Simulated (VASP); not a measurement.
# Which magnetic order does CaIrO3 take?

Wanted: the lowest of several collinear orders of CaIrO3. The start is a cell from a database of measured crystal structures.

Calculated with VASP 6.6.1; PBE, DFT+U (Ir d 2 eV), spin-polarised, from parallel moments; plane waves and PAW (Ca_sv, Ir, O), in the first sound run; inputs show where later runs differ.

Most raw output is cut from this account.

### Step 1. The starting structure

The structure is orthorhombic, space group Cmcm (No. 63). Conventional cell: a = 3.147 Å, b = 9.869 Å, c = 7.302 Å, α = 90.00°, β = 90.00°, γ = 90.00°. Nearest to Ca lie 8 O at 2.33 to 2.51 Å. Ir has 6 O at 1.97 to 2.05 Å nearest. O has 2 Ir at 1.97 Å and 2 Ca at 2.33 Å nearest. O has 2 Ir at 2.05 Å and 3 Ca at 2.46 to 2.51 Å nearest. Farther neighbours and most contacts between anions are not listed.

Structure file:

```
Ca Ir O
1.0
     1.57330   -4.93450    0.00000
     1.57330    4.93450    0.00000
     0.00000    0.00000    7.30190
Ca Ir O
2 2 6
Direct
  0.24980 0.75020 0.25000
  0.75020 0.24980 0.75000
  0.00000 0.00000 0.00000
  0.00000 0.00000 0.50000
  0.92440 0.07560 0.25000
  0.07560 0.92440 0.75000
  0.62760 0.37240 0.44950
  0.37240 0.62760 0.94950
  0.37240 0.62760 0.55050
  0.62760 0.37240 0.05050
```

### Step 2. Magnetic order, 10 atoms, start order ferro

Each run starts from other signs of the moments at the same geometry and cutoff; gentle mixing helps it keep them. Any wave vector in a name is a fraction of the reciprocal vectors of the first cell as typed.

Input file INCAR:

```
SYSTEM = CaIrO3
PREC = Normal
ENCUT = 480
EDIFF = 1E-06
NELM = 150
ISMEAR = -1
SIGMA = 0.02
LREAL = .FALSE.
ALGO = Normal
GGA = PE
NBANDS = 47
ISPIN = 2
MAGMOM = 0 0 1 1 0 0 0 0 0 0
LDAU = .TRUE.
LDAUTYPE = 2
LDAUL = -1 2 -1
LDAUU = 0 2 0
LDAUJ = 0 0 0
LDAUPRINT = 1
LASPH = .TRUE.
LMAXMIX = 4
LORBIT = 11
LWAVE = .FALSE.
LCHARG = .TRUE.
KPAR = 4
AMIX = 0.2
BMIX = 1E-04
AMIX_MAG = 0.8
BMIX_MAG = 1E-04
```

Input file POSCAR:

```
CaIrO3
1.0
    1.5733000000     -4.9345000000      0.0000000000
    1.5733000000      4.9345000000      0.0000000000
    0.0000000000      0.0000000000      7.3019000000
Ca Ir O
2 2 6
Direct
    0.2498000000      0.7502000000      0.2500000000
    0.7502000000      0.2498000000      0.7500000000
    0.0000000000      0.0000000000      0.0000000000
    0.0000000000      0.0000000000      0.5000000000
    0.9244000000      0.0756000000      0.2500000000
    0.0756000000      0.9244000000      0.7500000000
    0.6276000000      0.3724000000      0.4495000000
    0.3724000000      0.6276000000      0.9495000000
    0.3724000000      0.6276000000      0.5505000000
    0.6276000000      0.3724000000      0.0505000000
```

Input file KPOINTS:

```
Automatic mesh
0
Gamma
8 8 4
0 0 0
```

PAW data sets: Ca_sv, Ir and O (PBE family, release 64).

Launch:

```bash
$ mpirun -np 4 vasp_std
```

Elapsed: 72 s, on 4 MPI ranks of Intel Xeon 6975P-C (Granite Rapids), shared host; peak memory 2 GiB; 4.7 min of CPU time.

The magnetic state follows from one typed start and may not be the lowest.

This step gave:

| Item | Value |
| --- | --- |
| electronic cycles | 18 |
| electrons | 74 |
| free energy (TOTEN) | -64.5951 eV |
| energy at zero smearing | -64.5931 eV |
| Fermi energy | 5.344 eV |
| moment of the cell, from the last line of the log | 2 μB |
| metallic | yes |

Spin moment in the PAW sphere by atom:

| atom | spin moment in the PAW sphere (μB) |
| --- | --- |
| Ca1 | 0.008 |
| Ca2 | 0.008 |
| Ir3 | 0.637 |
| Ir4 | 0.637 |
| O5 | 0.152 |
| O6 | 0.152 |
| O7 | 0.078 |
| O8 | 0.078 |
| O9 | 0.078 |
| O10 | 0.078 |

Force by atom:

| atom | x (eV/Å) | y (eV/Å) | z (eV/Å) | size |
| --- | --- | --- | --- | --- |
| Ca1 | 0.000 | 0.054 | 0.000 | 0.054 |
| Ca2 | 0.000 | -0.054 | 0.000 | 0.054 |
| Ir3 | 0.000 | 0.000 | 0.000 | 0.000 |
| Ir4 | 0.000 | 0.000 | 0.000 | 0.000 |
| O5 | 0.000 | 0.366 | 0.000 | 0.366 |
| O6 | 0.000 | -0.366 | 0.000 | 0.366 |
| O7 | 0.000 | 0.021 | 0.000 | 0.021 |
| O8 | 0.000 | -0.021 | 0.000 | 0.021 |
| O9 | 0.000 | -0.021 | 0.000 | 0.021 |
| O10 | 0.000 | 0.021 | 0.000 | 0.021 |

Spin density in the bc plane of the conventional cell at fractional x = 0.000, with atoms of Ca and Ir and O within 0.2 Å of it.

Ten even steps from '0' (-0.01 e/Å³) to '9' (0.28 e/Å³), each cell a mean:
```
9520000002510000022100000016
3210000000650000000000000013
0000000000320000000000000001
0000000000000000000000000000
0362000000000000000000000000
0131000000000000000000000000
0000000000110000000000000000
1000000001540000000000000012
6420000001530000001000000015
9520000004710000045100000017
8300000001210000044100000147
4200000000000000272000000012
0000000000000000131000000000
0000000000000000000000000000
0000000100000000000000001451
0000000000000000000000000220
0000000000000000010000000000
1100000000000000252000000000
6200000001100000152000000135
9400000003510000056100000138
```
Columns run along b (9.9 Å), rows up along c (7.3 Å), edges of the conventional cell, whose origin can differ from the input's. Atoms in or near the plane, at fractional coordinates: Ca at (0.75, 0.75), Ca at (0.25, 0.25), Ir at (0.00, 0.50), Ir at (0.00, 0.00), O at (0.08, 0.75), O at (0.92, 0.25), O at (0.37, 0.95), O at (0.63, 0.45), O at (0.63, 0.05), O at (0.37, 0.55).

Valence density in the bc plane of the conventional cell at fractional x = 0.000, with atoms of Ca and Ir and O within 0.2 Å of it. It is the smooth field of the valence electrons, not physical close to the nuclei.

Ten even steps from '_' (0.0 e/Å³) to '@' (7.2 e/Å³), each cell a mean:
```
::::..__________..++@@##::______..::..____________..::::
....____________..==%%++..__________________________..::
__....____________..::..________________....____________
..--==::______________________________..==++--__________
::##@@++..____________________________--##%%++..________
..++##==..____________________________::**##==..________
..::::..______________________________..::--..__________
....______________::==--..____________________________..
::....__________..++@@##::__________________________..::
--::..__________..==%%++..______::==--..__________..::--
--::..____________..::..______..==@@%%::__________..::::
....____________________________--##**::____________....
____________....________________..::::______________....
__________..==++--______________________________..--==::
__________--##%%++..____________________________--%%@@==
__________::**##==..____________________________::**##--
__________..::--..________________________________::::..
....____________________________::====..____________....
::::..________________________..==@@%%::____________....
--::..____________::==--..______--##**::__________..::--
```
Columns run along b (9.9 Å), rows up along c (7.3 Å), edges of the conventional cell, whose origin can differ from the input's. Atoms in or near the plane, at fractional coordinates: Ca at (0.75, 0.75), Ca at (0.25, 0.25), Ir at (0.00, 0.50), Ir at (0.00, 0.00), O at (0.08, 0.75), O at (0.92, 0.25), O at (0.37, 0.95), O at (0.63, 0.45), O at (0.63, 0.05), O at (0.37, 0.55).

The largest moment at the end is 0.64 μB, and the moments of the cell sum to 2.00 μB.

### Step 3. Magnetic order, 10 atoms, start order antiferro

This step: PBE, DFT+U (Ir d 2 eV), spin-polarised, from moments of both signs; plane waves and PAW (Ca_sv, Ir, O) (VASP 6.6.1).

INCAR, as its differences from that of step 2:

```diff
@@ -12,3 +12,3 @@
 ISPIN = 2
-MAGMOM = 0 0 1 1 0 0 0 0 0 0
+MAGMOM = 0 0 1 -1 0 0 0 0 0 0
 LDAU = .TRUE.
```

POSCAR is that of step 2.

KPOINTS is that of step 2.

Launch:

```bash
$ mpirun -np 4 vasp_std
```

Run time: 70 s. Hardware: 4 MPI ranks; peak memory 2 GiB; 4.6 min of CPU time.

Numbers from this step:

```yaml
free_energy_toten: -64.5995 eV
energy_at_zero_smearing: -64.5978 eV
fermi_energy: 5.347 eV
```

Spin moment in the PAW sphere by atom:

| atom | spin moment in the PAW sphere (μB) |
| --- | --- |
| Ca1 | 0.000 |
| Ca2 | 0.000 |
| Ir3 | 0.579 |
| Ir4 | -0.579 |
| O5 | 0.000 |
| O6 | 0.000 |
| O7 | -0.056 |
| O8 | 0.056 |
| O9 | -0.056 |
| O10 | 0.056 |

Force by atom:

| atom | x (eV/Å) | y (eV/Å) | z (eV/Å) | size |
| --- | --- | --- | --- | --- |
| Ca1 | 0.000 | 0.163 | 0.000 | 0.163 |
| Ca2 | 0.000 | -0.163 | 0.000 | 0.163 |
| Ir3 | 0.000 | 0.000 | 0.000 | 0.000 |
| Ir4 | 0.000 | 0.000 | 0.000 | 0.000 |
| O5 | 0.000 | 0.184 | 0.000 | 0.184 |
| O6 | 0.000 | -0.184 | 0.000 | 0.184 |
| O7 | 0.000 | -0.101 | 0.036 | 0.107 |
| O8 | 0.000 | 0.101 | 0.036 | 0.107 |
| O9 | 0.000 | 0.101 | -0.036 | 0.107 |
| O10 | 0.000 | -0.101 | -0.036 | 0.107 |

Spin density in the bc plane of the conventional cell at fractional x = 0.000, with atoms of Ca and Ir and O within 0.2 Å of it.

Values in e/Å³, 11 rows by 16 columns, each cell a mean:
```
-0.14 -0.01  0.00  0.00  0.00 -0.05 -0.08  0.00  0.00 -0.01 -0.03 -0.01  0.00  0.00  0.00 -0.07
 0.00  0.00  0.00  0.00  0.00 -0.02 -0.04  0.00  0.00  0.00  0.00  0.00  0.00  0.00  0.00 -0.01
 0.00  0.00  0.00  0.00  0.00  0.00  0.00  0.00  0.00  0.00  0.00  0.00  0.00  0.00  0.00  0.00
 0.00  0.00  0.00  0.00  0.00  0.01  0.02  0.00  0.00  0.00  0.00  0.00  0.00  0.00  0.00  0.00
 0.09  0.01  0.00  0.00  0.00  0.04  0.09  0.00  0.00  0.00  0.02  0.01  0.00  0.00  0.00  0.05
 0.18  0.01  0.00  0.00  0.01  0.08  0.04  0.00  0.00  0.02  0.11  0.01  0.00  0.00  0.00  0.13
 0.04  0.00  0.00  0.00  0.00  0.01  0.00  0.00  0.00  0.06  0.07  0.00  0.00  0.00  0.00  0.03
 0.00  0.00  0.00  0.00  0.00  0.00  0.00  0.00  0.00  0.01  0.01  0.00  0.00  0.00  0.00 -0.01
 0.00  0.00  0.00  0.00  0.00  0.00  0.00  0.00  0.00  0.00  0.00  0.00  0.00  0.00  0.00  0.01
-0.02  0.00  0.00  0.00  0.00  0.00  0.00  0.00  0.00 -0.05 -0.06  0.00  0.00  0.00  0.00 -0.01
-0.15  0.00  0.00  0.00 -0.01 -0.06 -0.03  0.00  0.00 -0.03 -0.10 -0.01  0.00  0.00  0.00 -0.12
```
Columns run along b (9.9 Å), rows up along c (7.3 Å), edges of the conventional cell, whose origin can differ from the input's. Atoms in or near the plane, at fractional coordinates: Ca at (0.75, 0.75), Ca at (0.25, 0.25), Ir at (0.00, 0.50), Ir at (0.00, 0.00), O at (0.08, 0.75), O at (0.92, 0.25), O at (0.37, 0.95), O at (0.63, 0.45), O at (0.63, 0.05), O at (0.37, 0.55).

Valence density in the bc plane of the conventional cell at fractional x = 0.000, with atoms of Ca and Ir and O within 0.2 Å of it. It is the smooth field of the valence electrons, not physical close to the nuclei.

Ten even steps from '0' (0.0 e/Å³) to '9' (7.3 e/Å³), each cell a mean:
```
2210000015972000121000000122
1100000014851000000000000012
0110000001210000000011000000
1342000000000000000145300000
2795100000000000000378510000
1574100000000000000267410000
1221000000100000000123100000
1100000002431000000000000001
2110000015972000000000000012
3210000014851000243100000123
3210000001210001498200000122
1100000000000000376200000011
0000001100000000122000000011
0000014530000000000000001342
0000037851000000000000003894
0000026741000000000000002673
0000012310000000000000000221
1100000000000000244100000011
2210000000000001498200000011
3210000002431000376200000123
```
Columns run along b (9.9 Å), rows up along c (7.3 Å), edges of the conventional cell, whose origin can differ from the input's. Atoms in or near the plane, at fractional coordinates: Ca at (0.75, 0.75), Ca at (0.25, 0.25), Ir at (0.00, 0.50), Ir at (0.00, 0.00), O at (0.08, 0.75), O at (0.92, 0.25), O at (0.37, 0.95), O at (0.63, 0.45), O at (0.63, 0.05), O at (0.37, 0.55).

The largest moment at the end is 0.58 μB, and the moments of the cell sum to 0.00 μB.

### Step 4. Magnetic order, 20 atoms, start order antiferro q=(1/2,1/2,0)

System of this step: CaIrO3. It takes space group Cmcm (No. 63, orthorhombic). Conventional cell: a = 3.147 Å, b = 9.869 Å, c = 7.302 Å, α = 90.00°, β = 90.00°, γ = 90.00°. Ca has 8 O at 2.33 to 2.51 Å nearest. Nearest to Ir lie 6 O at 1.97 to 2.05 Å. Nearest to O lie 2 Ir at 1.97 Å and 2 Ca at 2.33 Å. Nearest to O lie 2 Ir at 2.05 Å and 3 Ca at 2.46 to 2.51 Å. Farther neighbours and most contacts between anions are not listed.

INCAR, as its differences from that of step 3:

```diff
@@ -7,8 +7,8 @@
 SIGMA = 0.02
-LREAL = .FALSE.
+LREAL = Auto
 ALGO = Normal
 GGA = PE
-NBANDS = 47
+NBANDS = 94
 ISPIN = 2
-MAGMOM = 0 0 1 -1 0 0 0 0 0 0
+MAGMOM = 0 0 0 0 1 -1 -1 1 0 0 0 0 0 0 0 0 0 0 0 0
 LDAU = .TRUE.
@@ -23,3 +23,3 @@
 LWAVE = .FALSE.
-LCHARG = .TRUE.
+LCHARG = .FALSE.
 KPAR = 4
```

Input file POSCAR:

```
CaIrO3
1.0
    3.1466000000     -9.8690000000      0.0000000000
    3.1466000000      0.0000000000      0.0000000000
    0.0000000000      0.0000000000      7.3019000000
Ca Ir O
4 4 12
Direct
    0.7498000000      0.7502000000      0.2500000000
    0.2498000000      0.7502000000      0.2500000000
    0.2502000000      0.2498000000      0.7500000000
    0.7502000000      0.2498000000      0.7500000000
    0.0000000000      0.0000000000      0.0000000000
    0.5000000000      0.0000000000      0.0000000000
    0.0000000000      0.0000000000      0.5000000000
    0.5000000000      0.0000000000      0.5000000000
    0.4244000000      0.0756000000      0.2500000000
    0.9244000000      0.0756000000      0.2500000000
    0.5756000000      0.9244000000      0.7500000000
    0.0756000000      0.9244000000      0.7500000000
    0.1276000000      0.3724000000      0.4495000000
    0.6276000000      0.3724000000      0.4495000000
    0.8724000000      0.6276000000      0.9495000000
    0.3724000000      0.6276000000      0.9495000000
    0.8724000000      0.6276000000      0.5505000000
    0.3724000000      0.6276000000      0.5505000000
    0.1276000000      0.3724000000      0.0505000000
    0.6276000000      0.3724000000      0.0505000000
```

Input file KPOINTS:

```
Automatic mesh
0
Gamma
4 8 4
0 0 0
```

Launch:

```bash
$ mpirun -np 4 vasp_std
```

Wall time 2.9 min (4 MPI ranks); peak memory 3.4 GiB.

Spin moment in the PAW sphere by atom:

| atom | spin moment in the PAW sphere (μB) |
| --- | --- |
| Ca1 | 0.000 |
| Ca2 | 0.000 |
| Ca3 | 0.000 |
| Ca4 | 0.000 |
| Ir5 | 0.577 |
| Ir6 | -0.577 |
| Ir7 | -0.577 |
| Ir8 | 0.577 |
| O9 | 0.000 |
| O10 | 0.000 |
| O11 | 0.000 |
| O12 | 0.000 |
| O13 | -0.055 |
| O14 | 0.055 |
| O15 | 0.055 |
| O16 | -0.055 |
| O17 | -0.055 |
| O18 | 0.055 |
| O19 | 0.055 |
| O20 | -0.055 |

The largest moment at the end is 0.58 μB, and the moments of the cell sum to 0.00 μB.

### Step 5. Magnetic order, 20 atoms, start order antiferro q=(0,1/2,0)

INCAR is that of step 4.

Input file POSCAR:

```
CaIrO3
1.0
    1.5733000000     -4.9345000000      0.0000000000
    3.1466000000      9.8690000000      0.0000000000
    0.0000000000      0.0000000000      7.3019000000
Ca Ir O
4 4 12
Direct
    0.2498000000      0.3751000000      0.2500000000
    0.2498000000      0.8751000000      0.2500000000
    0.7502000000      0.1249000000      0.7500000000
    0.7502000000      0.6249000000      0.7500000000
    0.0000000000      0.0000000000      0.0000000000
    0.0000000000      0.5000000000      0.0000000000
    0.0000000000      0.0000000000      0.5000000000
    0.0000000000      0.5000000000      0.5000000000
    0.9244000000      0.0378000000      0.2500000000
    0.9244000000      0.5378000000      0.2500000000
    0.0756000000      0.4622000000      0.7500000000
    0.0756000000      0.9622000000      0.7500000000
    0.6276000000      0.1862000000      0.4495000000
    0.6276000000      0.6862000000      0.4495000000
    0.3724000000      0.3138000000      0.9495000000
    0.3724000000      0.8138000000      0.9495000000
    0.3724000000      0.3138000000      0.5505000000
    0.3724000000      0.8138000000      0.5505000000
    0.6276000000      0.1862000000      0.0505000000
    0.6276000000      0.6862000000      0.0505000000
```

Input file KPOINTS:

```
Automatic mesh
0
Gamma
8 4 4
0 0 0
```

Launch:

```bash
$ mpirun -np 4 vasp_std
```

It took 6.4 min on 4 MPI ranks; peak memory 4.6 GiB; 25 min of CPU time.

The gap is read on the k-mesh alone, so it is an upper bound where the band edges lie off the mesh.

The largest moment at the end is 0.61 μB, and the moments of the cell sum to 0.00 μB.

### Step 6. Magnetic order, 20 atoms, start order antiferro q=(0,0,1/2)

INCAR, as its differences from that of step 5:

```diff
@@ -12,3 +12,3 @@
 ISPIN = 2
-MAGMOM = 0 0 0 0 1 -1 -1 1 0 0 0 0 0 0 0 0 0 0 0 0
+MAGMOM = 0 0 0 0 1 -1 1 -1 0 0 0 0 0 0 0 0 0 0 0 0
 LDAU = .TRUE.
```

Input file POSCAR:

```
CaIrO3
1.0
    1.5733000000     -4.9345000000      0.0000000000
    1.5733000000      4.9345000000      0.0000000000
    0.0000000000      0.0000000000     14.6038000000
Ca Ir O
4 4 12
Direct
    0.2498000000      0.7502000000      0.1250000000
    0.2498000000      0.7502000000      0.6250000000
    0.7502000000      0.2498000000      0.3750000000
    0.7502000000      0.2498000000      0.8750000000
    0.0000000000      0.0000000000      0.0000000000
    0.0000000000      0.0000000000      0.5000000000
    0.0000000000      0.0000000000      0.2500000000
    0.0000000000      0.0000000000      0.7500000000
    0.9244000000      0.0756000000      0.1250000000
    0.9244000000      0.0756000000      0.6250000000
    0.0756000000      0.9244000000      0.3750000000
    0.0756000000      0.9244000000      0.8750000000
    0.6276000000      0.3724000000      0.2247500000
    0.6276000000      0.3724000000      0.7247500000
    0.3724000000      0.6276000000      0.4747500000
    0.3724000000      0.6276000000      0.9747500000
    0.3724000000      0.6276000000      0.2752500000
    0.3724000000      0.6276000000      0.7752500000
    0.6276000000      0.3724000000      0.0252500000
    0.6276000000      0.3724000000      0.5252500000
```

Input file KPOINTS:

```
Automatic mesh
0
Gamma
8 8 2
0 0 0
```

Launch:

```bash
$ mpirun -np 4 vasp_std
```

The job ended after 4.9 min (4 MPI ranks; peak memory 3.9 GiB).

Spin moment in the PAW sphere by atom:

| atom | spin moment in the PAW sphere (μB) |
| --- | --- |
| Ca1 | 0.007 |
| Ca2 | -0.007 |
| Ca3 | 0.000 |
| Ca4 | 0.000 |
| Ir5 | 0.591 |
| Ir6 | -0.591 |
| Ir7 | 0.591 |
| Ir8 | -0.591 |
| O9 | 0.135 |
| O10 | -0.135 |
| O11 | 0.000 |
| O12 | 0.000 |
| O13 | 0.077 |
| O14 | -0.077 |
| O15 | -0.072 |
| O16 | 0.072 |
| O17 | 0.072 |
| O18 | -0.072 |
| O19 | 0.077 |
| O20 | -0.077 |

The largest moment at the end is 0.59 μB, and the moments of the cell sum to 0.00 μB.

### Step 7. Summary

This step: collinear magnetic orders, PBE, DFT+U (Ir d 2 eV); plane waves and PAW (VASP 6.6.1).

No new run; the numbers come from the runs before.

This step gave:

- mean moment in the lowest run: 0.613 μB

Orders, by row:

| order | signs | energy above the lowest (meV/magnetic atom) | total moment (μB) | mean moment on carriers (μB) | gap on the mesh (eV) | signs at the end, of the atoms given a moment |
| --- | --- | --- | --- | --- | --- | --- |
| ferro | ++ | 20.65 | 2 | 0.637 | 0 | ++ |
| antiferro | +- | 18.3 | 0 | 0.579 | 0 | +- |
| antiferro q=(1/2,1/2,0) | +--+ | 16.23 | 0 | 0.577 | 0 | +--+ |
| antiferro q=(0,1/2,0) | +--+ | 0 | 0 | 0.613 | 0.2903 | +--+ |
| antiferro q=(0,0,1/2) | +-+- | 13.35 | 0 | 0.591 | 0 | +-+- |

### Step 8. What came out

* lowest order: antiferro q=(0,1/2,0)
* mean moment in the lowest run: 0.613 μB

In words: The lowest run started as antiferro q=(0,1/2,0) and holds 0.61 μB on average over the atoms that were given a moment; the next state, from antiferro q=(0,0,1/2), lies 13.3 meV a magnetic atom higher. It ends with the signs +--+ and a net moment of 0.00 μB a cell: opposed moments that cancel. The cell was not relaxed for each state; their pressures run from 4.8 to 5.1 GPa, which can move the order. On this k mesh the moments and energy differences of a metal are not converged, and no denser mesh was tried, so the order found is tentative. Only these collinear orders were tried, and their comparison leaves spin-orbit coupling out.

[Lines on the potential files, build, host, timing and source positions are cut from VASP's logs without a mark.]

[Logs are printed without paths, hosts, clocks, repeated set-up lines and the standing remarks that a program may print on its own settings, such as how far it seeks lower states.]

[Hosts, paths, dates, database ids (printed as entryN), source tags and the programs' standing remarks are cut or masked in the printed files.]

[Runs that stopped without an error message from VASP are left out.]

[In band tables of VASP the shares of atoms and orbitals are scaled to a sum of 1 inside the atoms' spheres.]
